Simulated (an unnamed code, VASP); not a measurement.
# ZrO2: VASP beside the unnamed code

One calculation is typed for both programs; each brings its own data sets. How far apart do they land? The structure shown is the end of the unnamed-code relaxation below.

Method: plane waves, with VASP 6.6.1 beside it; PBEsol, in the unnamed code.

## (1) The structure

It takes space group P4_2/nmc (No. 137, tetragonal). Conventional cell: a = 3.620 Å, b = 3.620 Å, c = 5.158 Å, α = 90.00°, β = 90.00°, γ = 90.00°. Zr has 8 O at 2.08 to 2.38 Å nearest. Nearest to O lie 4 Zr at 2.08 to 2.38 Å. Farther neighbours and most contacts between anions are not listed.

## (2) the unnamed code: relaxation, PBEsol

The unnamed code runs on its PAW soft_1 files.

This run makes the geometry at which the two programs are then compared.

Input file input.yaml:

```yaml
crystal:
  lattice:
    - [3.62028339, 0.0, 0.0]
    - [0.0, 3.62028339, 0.0]
    - [0.0, 0.0, 5.147459814]
  atoms:
    - { symbol: Zr, position: [0.0, 0.0, 0.0] }
    - { symbol: Zr, position: [0.5, 0.5, 0.5] }
    - { symbol: O, position: [0.0, 0.5, 0.2012016] }
    - { symbol: O, position: [0.0, 0.5, 0.7012016] }
    - { symbol: O, position: [0.5, 0.0, 0.2987984] }
    - { symbol: O, position: [0.5, 0.0, 0.7987984] }
kpoints:
  mp_grid: { grid: [8, 8, 6] }
scf:
  occupations: { method: fermi_dirac, width: 0.02 }
hamiltonian:
  xc: pbesol
  pseudopotentials: { kind: paw, paw: { folder: soft_1 }, xc_functional: pbe }
basis:
  ecutwfc: 600
output:
  forces: true
  stress: true
  write_density: true
  write_potential: true
  elf: true
  volumetric_format: npy
relax:
  f_tol: 0.005
  max_steps: 70
  cell: { stress_tol: 0.02, p_target: 0, fix: [a, b, alpha, beta, gamma] }
```

Launch:

```sh
$ dft run input.yaml --threads 4 --pin off --max-ram 10240MiB --backend cpu --events-out ev --progress --plain --runs-dir out
```

Numbers of over 12 decimals in the logs are rounded to 6 here.

The log of the run:

```text
Engine: dft, aarch64-unknown-linux-gnu
Pseudopotentials: kind: paw
Pseudopotential: Zr, paw, valence charge 12, recommended cutoff 420 eV (normal), soft_1/Zr.paw
Pseudopotential: O, paw, valence charge 6, recommended cutoff 420 eV (normal), soft_1/O.paw
Functional definition: PBEsol
  exchange = pbesol_x
  correlation = pbesol_c
Crystal: 6 atoms, lattice volume = 67.465 Å³
Basis set: ecut = 600 eV, 2245 PW (Γ), exchange–correlation on 60×60×90 points (8 copies of the dense FFT grid, shifted against one another)
Bands: 30, of which v1, the nominal top of the filled ones, is band 24 counted from 1 (23 counted from 0)
Symmetry: 16 space group operations
Space group: P42/nmc (ITA 137), of the structure as read, at distance tolerance 4.1e-5 Å
k-points: 60 of 384
Non-local potential: Zr, projectors of the file, l = 0: 3, l = 1: 2, l = 2: 2, l = 3: 1
Non-local potential: O, projectors of the file, l = 0: 2, l = 1: 2, l = 2: 1
PAW form: soft (Blöchl's): semilocal exchange-correlation on the pseudo side does not see the compensation charge
PAW frozen core: Zr, regenerated for the run's functional, and the local potential with it (the file was generated under x = pbe(κ = 0.804, μ = 0.219515), c = pbe(β = 0.066725))
PAW frozen core: O, regenerated for the run's functional, and the local potential with it (the file was generated under x = pbe(κ = 0.804, μ = 0.219515), c = pbe(β = 0.066725))
PAW one-centre angular grid: Zr, 590 points (default); XC on 64 Gauss nodes
PAW one-centre angular grid: O, 110 points (default); XC on 64 Gauss nodes
Initial density: superposition of atomic densities (chi_scale 0.1, normalization cell, long waves kept (reshape's long-wave potential 0.00 eV rms))
Initial wavefunctions: pseudopotential atomic-orbital guess
Functional: x = pbesol(κ = 0.804, μ = 0.123457), c = pbesol(β = 0.046)
SCF iter   1: F=—  HF=-10511.561057 eV  |F-HF|=—  |Δ(HF+E_count)|=         —  Δρ=5.26e-2  dr2=1.54e0  ethr=3.10e-3  ⟨swp⟩=6.0  Hψ=7471  notcnv=0
preconditioner: auto → Resta (q_TF=auto, 2.578 Å⁻¹)  ε∞=4.2  [insulator: Δε(μ)=3.893 eV  Ē_g=16.762 eV  σ=0.020 eV  W_gap=1.00  n_scr=20 (ndim 8)  ℏωp=30.0 eV  f_vac=0.000  D(μ)=0.00/eV (n_scr^D=0)  ε∞_Penn≈4.2]
SCF iter   2: F=—  HF=-10511.474581 eV  |F-HF|=—  |Δ(HF+E_count)|=   8.65e-2  Δρ=3.13e-2  dr2=4.76e-1  ethr=3.10e-3  ⟨swp⟩=1.9  Hψ=2452  notcnv=0  defer=28
SCF iter   3: F=—  HF=-10511.467960 eV  |F-HF|=—  |Δ(HF+E_count)|=   6.62e-3  Δρ=1.48e-2  dr2=1.55e-1  ethr=9.93e-4  ⟨swp⟩=2.0  Hψ=2665  notcnv=0  defer=120
SCF iter   4: F=—  HF=-10511.438648 eV  |F-HF|=—  |Δ(HF+E_count)|=   2.93e-2  Δρ=2.99e-3  dr2=5.50e-3  ethr=3.23e-4  ⟨swp⟩=2.0  Hψ=2879  notcnv=0  defer=120
SCF iter   5: F=—  HF=-10511.441855 eV  |F-HF|=—  |Δ(HF+E_count)|=   3.21e-3  Δρ=6.17e-4  dr2=2.29e-4  ethr=1.15e-5  ⟨swp⟩=2.1  Hψ=2628  notcnv=0  defer=120
SCF iter   6: F=—  HF=-10511.442032 eV  |F-HF|=—  |Δ(HF+E_count)|=   1.77e-4  Δρ=1.42e-4  dr2=1.09e-5  ethr=4.78e-7  ⟨swp⟩=2.0  Hψ=2635  notcnv=0  defer=120
SCF iter   7: F=—  HF=-10511.442100 eV  |F-HF|=—  |Δ(HF+E_count)|=   6.75e-5  Δρ=1.37e-5  dr2=7.59e-8  ethr=2.08e-10  ⟨swp⟩=7.4  Hψ=12556  notcnv=0
SCF iter   8: F=-10511.442100 eV  HF=-10511.442100 eV  |F-HF|=1.35e-9  |Δ(HF+E_count)|=   1.92e-7  Δρ=1.58e-6  dr2=1.01e-9  ethr=1.58e-10  ⟨swp⟩=6.0  Hψ=10756  notcnv=0
SCF 1 converged in 8 iterations: F = -10511.442100 eV  dr2 = 1.01e-9
  greatest PAW one-centre occupation: 0.996 electrons in one spin orbital (limit 2), on the Zr atom at site 1 (counted from 0), in its partial waves of l = 0
relax step   1: F+E_penalty+E_count = -10511.44210016 eV  Δ(F+E_penalty+E_count) = +0.000e0 eV  max|allowed force component| = 2.126e-2 eV/Å  Δτ_max = 0.0000 Å  P = -3.602 GPa  Ω = 67.465 Å³  fix = [a, b, alpha, beta, gamma]  reactions: a -5.539, b -5.539 GPa  (8 SCF iters, dr2 threshold 1.00e-7 eV, accepted)
[...]
relax step   2: F+E_penalty+E_count = -10511.44229101 eV  Δ(F+E_penalty+E_count) = -1.908e-4 eV  max|allowed force component| = 2.283e-2 eV/Å  Δτ_max = 0.0019 Å  P = -3.799 GPa  Ω = 67.553 Å³  energy of the carried Pulay correction = -7.619e-6 eV  fix = [a, b, alpha, beta, gamma]  reactions: a -5.620, b -5.620 GPa  (4 SCF iters, dr2 threshold 1.84e-7 eV, accepted)
[...]
relax step   3: F+E_penalty+E_count = -10511.44248954 eV  Δ(F+E_penalty+E_count) = -1.985e-4 eV  max|allowed force component| = 1.230e-2 eV/Å  Δτ_max = 0.0034 Å  P = -3.772 GPa  Ω = 67.594 Å³  energy of the carried Pulay correction = -1.108e-5 eV  fix = [a, b, alpha, beta, gamma]  reactions: a -5.574, b -5.574 GPa  (5 SCF iters, dr2 threshold 6.25e-8 eV, accepted)
[...]
relax step   4: F+E_penalty+E_count = -10511.44255809 eV  Δ(F+E_penalty+E_count) = -6.855e-5 eV  max|allowed force component| = 2.985e-4 eV/Å  Δτ_max = 0.0030 Å  P = -3.658 GPa  Ω = 67.601 Å³  energy of the carried Pulay correction = -1.174e-5 eV  fix = [a, b, alpha, beta, gamma]  reactions: a -5.488, b -5.488 GPa  (4 SCF iters, dr2 threshold 7.03e-8 eV, accepted)
[...]
relax step   5: F+E_penalty+E_count = -10511.44257079 eV  Δ(F+E_penalty+E_count) = -1.270e-5 eV  max|allowed force component| = 2.605e-4 eV/Å  Δτ_max = 0.0000 Å  P = -3.659 GPa  Ω = 67.601 Å³  fix = [a, b, alpha, beta, gamma]  reactions: a -5.488, b -5.488 GPa  stress off target by 4.58e-4 GPa on what of the cell is left free  SCF on the basis re-selected at this cell (its energy is not comparable with the rows above)  (6 SCF iters)
basis re-selected at this cell: Δ(F+E_penalty+E_count) = -1.270e-5 eV, ΔP = -0.000 GPa vs the last step (what re-selecting the basis moved, of the pressure what is left beyond the Pulay correction that the steps carried, after the strain that the cell walked since its last selection, with what the two solves' SCF thresholds leave and, on support functions, any second-order correction that the steps lacked; it is no m [...]
SCF converged after 6 iterations
Free energy (F): -10511.442571 eV
Harris-Foulkes:  -10511.442571 eV  (|F-HF|=0.00e0)
Internal energy: -10511.442571 eV  (E = F + TS)
E sigma→0 (E₀):  -10511.442571 eV
Fermi energy:    12.976397 eV
--- Per-component energies (eV) ---
  E_band       = -151.113557
  E_kinetic    = 1307.054505
  E_local      = -2285.353994  (includes V_loc(G=0)·N_el)
  E_nonlocal   = 357.582905
  E_hartree    = 781.769553
  E_xc         = -593.384646
  E_vxc        = -731.980051  (∫ρ·V_xc dr)
  E_paw        = -6445.864477  (= ΣΔE_a)
  E_vpaw       = -361.956818  (= ΣTr[D̂ρ^β])
  E_aug_tail   = 0.000769  (compensation charges beyond the density's cutoff)
  E_ewald      = -3633.719779
  E_core_change = 0.472594  (= ΣΔE_core)
  E_smearing   = -0.000000  (= −TS)
  E_closure    = 0.000000  (closes the sum)
  Σ components = -10511.442571   (vs F -10511.442571, Δ=0.00e0)
--- Forces (eV/Å), atoms counted from 1 ---
  atom   1  Zr     0.00000000     0.00000000    -0.00000000
  atom   2  Zr     0.00000000     0.00000000    -0.00000000
  atom   3  O      0.00000000     0.00000000     0.00026053
  atom   4  O      0.00000000     0.00000000     0.00026053
  atom   5  O      0.00000000     0.00000000    -0.00026053
  atom   6  O      0.00000000     0.00000000    -0.00026053
  max |Σ_I F_I| component: 2.08e-17 eV/Å
--- Stress (GPa, compression-positive) ---
       -5.488091       0.000000       0.000000
        0.000000      -5.488091       0.000000
        0.000000       0.000000       0.000458
  P = ⅓ Tr σ = -3.6586 GPa (-36.586 kbar)
--- Band table (eV; the first three rows and the last of 60) ---
  k-point 0: bands = [... 20 lower, 10.4180, 10.7948, 10.7948, 10.9423, 14.8533, 15.4240, 16.1496, 16.1536, ... 2 higher]
  k-point 1: bands = [... 20 lower, 9.9845, 10.5148, 10.8187, 10.8187, 14.9265, 15.5426, 16.0483, 16.1630, ... 2 higher]
  k-point 2: bands = [... 20 lower, 10.2733, 10.2733, 10.8669, 10.8669, 15.1348, 15.7776, 15.8349, 16.2075, ... 2 higher]
  k-point 59: bands = [... 20 lower, 9.4558, 9.4558, 10.8458, 10.8458, 16.0071, 16.0071, 16.5822, 16.5822, ... 2 higher]
--- Relaxed structure (4 steps of the walk, 4 accepted, 1 SCFs on fresh bases) ---
  F+E_penalty+E_count = -10511.44257079 eV   max|allowed force component| = 2.605e-4 eV/Å   (the final SCF, on the basis selected at the relaxed cell)
  cell:  # Å, volume = 67.6014 Å³
    - [3.62028339, 0.0, 0.0]
    - [0.0, 3.62028339, 0.0]
    - [0.0, 0.0, 5.157874]
  atoms:
    - { symbol: Zr, position: [0, 0, 0] }
    - { symbol: Zr, position: [0.5, 0.5, 0.500000] }
    - { symbol: O, position: [0, 0.5, 0.199578] }
    - { symbol: O, position: [0, 0.5, 0.699578] }
    - { symbol: O, position: [0.5, 0, 0.300422] }
    - { symbol: O, position: [0.5, 0, 0.800422] }
```

Together with a second run for the bands (not shown), it took 16 s on 4 threads of Arm Neoverse V2, shared host.

In the SCF lines HF is the Harris–Foulkes energy and dr2 the Hartree energy of the density residual, in eV; the loop may stop once dr2 is under the threshold and the program's other checks hold. Hψ counts applications of the Hamiltonian.

## (3) VASP: single point, PBEsol, pair 1

The same cell, functional, mesh and smearing now go to VASP, with its own data sets.

Lines of VASP's logs that name or quote its potential files are left out.

Input file INCAR:

```
SYSTEM = ZrO2
PREC = Accurate
ENCUT = 600
EDIFF = 1E-06
NELM = 120
ISMEAR = -1
SIGMA = 0.02
LREAL = .FALSE.
ALGO = Normal
GGA = PS
NBANDS = 30
LASPH = .TRUE.
LORBIT = 11
LWAVE = .FALSE.
LCHARG = .FALSE.
ISIF = 2
GGA_COMPAT = .FALSE.
EFERMI = MIDGAP
KPAR = 2
```

Input file POSCAR:

```
ZrO2
1.0
    3.6202833900      0.0000000000      0.0000000000
    0.0000000000      3.6202833900      0.0000000000
    0.0000000000      0.0000000000      5.1578743007
Zr O
2 4
Direct
    0.0000000000      0.0000000000      0.0000000000
    0.5000000000      0.5000000000      0.5000000000
    0.0000000000      0.5000000000      0.1995780015
    0.0000000000      0.5000000000      0.6995780015
    0.5000000000      0.0000000000      0.3004219985
    0.5000000000      0.0000000000      0.8004219985
```

Input file KPOINTS:

```
Automatic mesh
0
Gamma
8 8 6
0 0 0
```

The projector-augmented-wave data sets are Zr_sv and O (PBE family, release 64).

Launch:

```sh
$ mpirun -np 2 vasp_std
```

The log of the run:

```text
[banner, memory and clock lines left out]
running    2 mpi-ranks, on    1 nodes
 distrk:  each k-point on    1 cores,    2 groups
 distr:  one band on    1 cores,    1 groups

 POSCAR found type information on POSCAR ZrO
 POSCAR found :  2 types and       6 ions
|                                                                             |
|               ----> ADVICE to this user running VASP <----                  |
|                                                                             |
|     You enforced a specific xc type in the INCAR file but a different       |
|     [... a line on the potential file left out ...]
|     I HOPE YOU KNOW WHAT YOU ARE DOING!                                     |
|                                                                             |

 LDA part: xc-table for (Slater+PW92), standard interpolation
 POSCAR, INCAR and KPOINTS ok, starting setup
 FFT: planning ... GRIDC
 FFT: planning ... GRID_SOFT
 FFT: planning ... GRID
 WAVECAR not read
 entering main loop
       N       E                     dE             d eps       ncg     rms          rms(c)
DAV:   1     0.476528738850E+03    0.47653E+03   -0.29907E+04  3600   0.183E+03
DAV:   2    -0.386412275636E+02   -0.51517E+03   -0.49757E+03  4672   0.458E+02
DAV:   3    -0.696938064398E+02   -0.31053E+02   -0.30895E+02  5304   0.108E+02
DAV:   4    -0.712346415410E+02   -0.15408E+01   -0.15388E+01  5308   0.194E+01
DAV:   5    -0.712686938762E+02   -0.34052E-01   -0.34050E-01  4670   0.256E+00    0.365E+01
DAV:   6    -0.600459913150E+02    0.11223E+02   -0.58878E+01  4306   0.481E+01    0.157E+01
DAV:   7    -0.600238231986E+02    0.22168E-01   -0.41822E+00  5158   0.119E+01    0.877E+00
DAV:   8    -0.599680084391E+02    0.55815E-01   -0.40635E-01  4390   0.463E+00    0.839E-01
DAV:   9    -0.599639289462E+02    0.40795E-02   -0.83622E-02  4568   0.151E+00    0.532E-01
DAV:  10    -0.599641107654E+02   -0.18182E-03   -0.21121E-02  4186   0.109E+00    0.286E-01
DAV:  11    -0.599639491604E+02    0.16160E-03   -0.41272E-03  4256   0.455E-01    0.159E-01
DAV:  12    -0.599638457944E+02    0.10337E-03   -0.48476E-04  4164   0.151E-01    0.186E-02
DAV:  13    -0.599638496524E+02   -0.38580E-05   -0.42104E-05  5052   0.411E-02    0.125E-02
DAV:  14    -0.599638498461E+02   -0.19367E-06   -0.70654E-07  2626   0.548E-03
   1 F= -.59963850E+02 E0= -.59963850E+02  d E =0.000000E+00
```

From OUTCAR (step 3):

```text
ion  position               nearest neighbor table
   1  0.000  0.000  0.000-   3 2.08   6 2.08   3 2.08   6 2.08   5 2.38   4 2.38   5 2.38   4 2.38
                             2 3.63   2 3.63   2 3.63   2 3.63   2 3.63   2 3.63   2 3.63   2 3.63
   2  0.500  0.500  0.500-   4 2.08   5 2.08   5 2.08   4 2.08   3 2.38   6 2.38   3 2.38   6 2.38
                             1 3.63   1 3.63   1 3.63   1 3.63   1 3.63   1 3.63   1 3.63   1 3.63
   3  0.000  0.500  0.200-   1 2.08   1 2.08   2 2.38   2 2.38
   4  0.000  0.500  0.700-   2 2.08   2 2.08   1 2.38   1 2.38
   5  0.500  0.000  0.300-   2 2.08   2 2.08   1 2.38   1 2.38
   6  0.500  0.000  0.800-   1 2.08   1 2.08   2 2.38   2 2.38

  LATTYP: Found a simple tetragonal cell.
 ALAT       =     3.6202833900
 C/A-ratio  =     1.4247156217

 Subroutine GETGRP returns: Found 16 space group operations
 (whereof  8 operations were pure point group operations)

The static configuration has the point symmetry D_2d.
 The point group associated with its full space group is D_4h.

 Found     60 irreducible k-points:

   k-points           NKPTS =     60   k-points in BZ     NKDIM =     60   number of bands    NBANDS=     30

   dimension x,y,z NGX =    30 NGY =   30 NGZ =   42
   dimension x,y,z NGXF=    60 NGYF=   60 NGZF=   84

   ENCUT  =  600.0 eV  44.10 Ry    6.64 a.u.   7.23  7.23 10.30*2*pi/ulx,y,z

   NELECT =      48.0000    total number of electrons

 k-points in reciprocal lattice and weights: Automatic mesh
   0.00000000  0.00000000  0.00000000       0.003
   0.12500000  0.00000000  0.00000000       0.010
   0.25000000  0.00000000  0.00000000       0.010
   0.37500000  0.00000000  0.00000000       0.010
   0.50000000  0.00000000  0.00000000       0.005
   0.12500000  0.12500000  0.00000000       0.010
   0.25000000  0.12500000  0.00000000       0.021
   0.37500000  0.12500000  0.00000000       0.021
   0.50000000  0.12500000  0.00000000       0.010
[...]
0.50000000  0.37500000  0.50000000       0.010
   0.50000000  0.50000000  0.50000000       0.003

 average (electrostatic) potential at core
       1 -75.8535       2 -75.8535       3 -66.9909       4 -66.9909       5 -66.9909
       6 -66.9909

 E-fermi :   8.1876

 k-point     1 :       0.0000    0.0000    0.0000
  band No.  band energies     occupation
    ...
     20       4.8860      2.00000
     21       5.6573      2.00000
     22       6.0363      2.00000
     23       6.0363      2.00000
     24       6.1863      2.00000
     25      10.0855      0.00000
     26      10.6607      0.00000
     27      11.3862      0.00000
     28      11.3980      0.00000
     29      12.8848      0.00000
    ...

 k-point     2 :       0.1250    0.0000    0.0000
  band No.  band energies     occupation
    ...
     20       4.8477      2.00000
     21       5.5583      2.00000
     22       5.7359      2.00000
     23       6.0158      2.00000
     24       6.2200      2.00000
     25      10.3690      0.00000
     26      10.7617      0.00000
     27      11.3094      0.00000
     28      11.4194      0.00000
     29      12.9593      0.00000
    ...

 k-point     3 :       0.2500    0.0000    0.0000
  band No.  band energies     occupation
    ...
     20       4.5641      2.00000
     21       5.1035      2.00000
     22       5.4448      2.00000
     23       6.0140      2.00000
     24       6.2683      2.00000
     25      10.8094      0.00000
     26      10.9210      0.00000
     27      11.0421      0.00000
     28      11.4772      0.00000
     29      13.0976      0.00000
    ...

  Total       -2.1690971     -2.1690971      0.0780880      0.0000000      0.0000000     -0.0000000
  in kB      -51.4083527    -51.4083527      1.8507118      0.0000000      0.0000000     -0.0000000
  external PRESSURE =     -33.6553312 kB  Pullay stress =       0.0000000 kB

  energy-cutoff  :      600.00
  volume of cell :       67.60
      direct lattice vectors                 reciprocal lattice vectors
     3.620283390  0.000000000  0.000000000     0.276221470  0.000000000  0.000000000
     0.000000000  3.620283390  0.000000000     0.000000000  0.276221470  0.000000000
     0.000000000  0.000000000  5.157874301     0.000000000  0.000000000  0.193878319

 POSITION                                       TOTAL-FORCE (eV/Angst)
 -----------------------------------------------------------------------------------
      0.00000      0.00000      0.00000        -0.000000     -0.000000     -0.000000
      1.81014      1.81014      2.57894        -0.000000      0.000000     -0.000000
      0.00000      1.81014      1.02940         0.000000      0.000000      0.027536
      0.00000      1.81014      3.60834        -0.000000     -0.000000      0.027536
      1.81014      0.00000      1.54954        -0.000000     -0.000000     -0.027536
      1.81014      0.00000      4.12848         0.000000      0.000000     -0.027536
 -----------------------------------------------------------------------------------
    total drift:                                0.000000     -0.000000      0.000000

  FREE ENERGIE OF THE ION-ELECTRON SYSTEM (eV)
  ---------------------------------------------------
  free  energy   TOTEN  =       -59.9638498461 eV

  energy  without entropy=      -59.9638498461  energy(sigma->0) =      -59.96384985

 total charge
# of ion       s       p       d       tot
------------------------------------------
    1        2.179   6.048   1.384   9.611
    2        2.179   6.048   1.384   9.611
    3        1.556   3.513   0.000   5.070
    4        1.556   3.513   0.000   5.070
    5        1.556   3.513   0.000   5.070
    6        1.556   3.513   0.000   5.070
--------------------------------------------------
tot         10.584  26.150   2.769  39.502

[... 3 further parts left out ...]
```

The run ends at a pressure of -3.37 GPa, with forces up to 0.028 eV/Å.

## (4) Comparison

Known differences besides the potentials themselves: the unnamed code makes its cores anew for this functional, VASP keeps those of its PBE data sets; the unnamed code's pressure holds a Pulay correction, VASP's none. Total energies have different zeros and are not compared.

Compared:

```tsv
quantity	unnamed code	VASP	difference
pressure (GPa)	-3.66	-3.37	-0.29
gap on the k mesh (eV)	3.808	3.796	+0.012
```

The largest component of a force difference here is 27 meV/Å. A gap on the mesh is an upper bound, since the band edges may lie between its points.

[end of part 1 of 2]

[Lines on the potential files, build, host, timing and source positions are cut from VASP's logs without a mark.]

[Logs are printed without paths, hosts, clocks, repeated set-up lines and the standing remarks that a program may print on its own settings, such as how far it seeks lower states.]

[Hosts, paths, dates, database ids (printed as entryN), source tags and the programs' standing remarks are cut or masked in the printed files.]

[VASP runs that did not converge can be left out without a line of their own.]
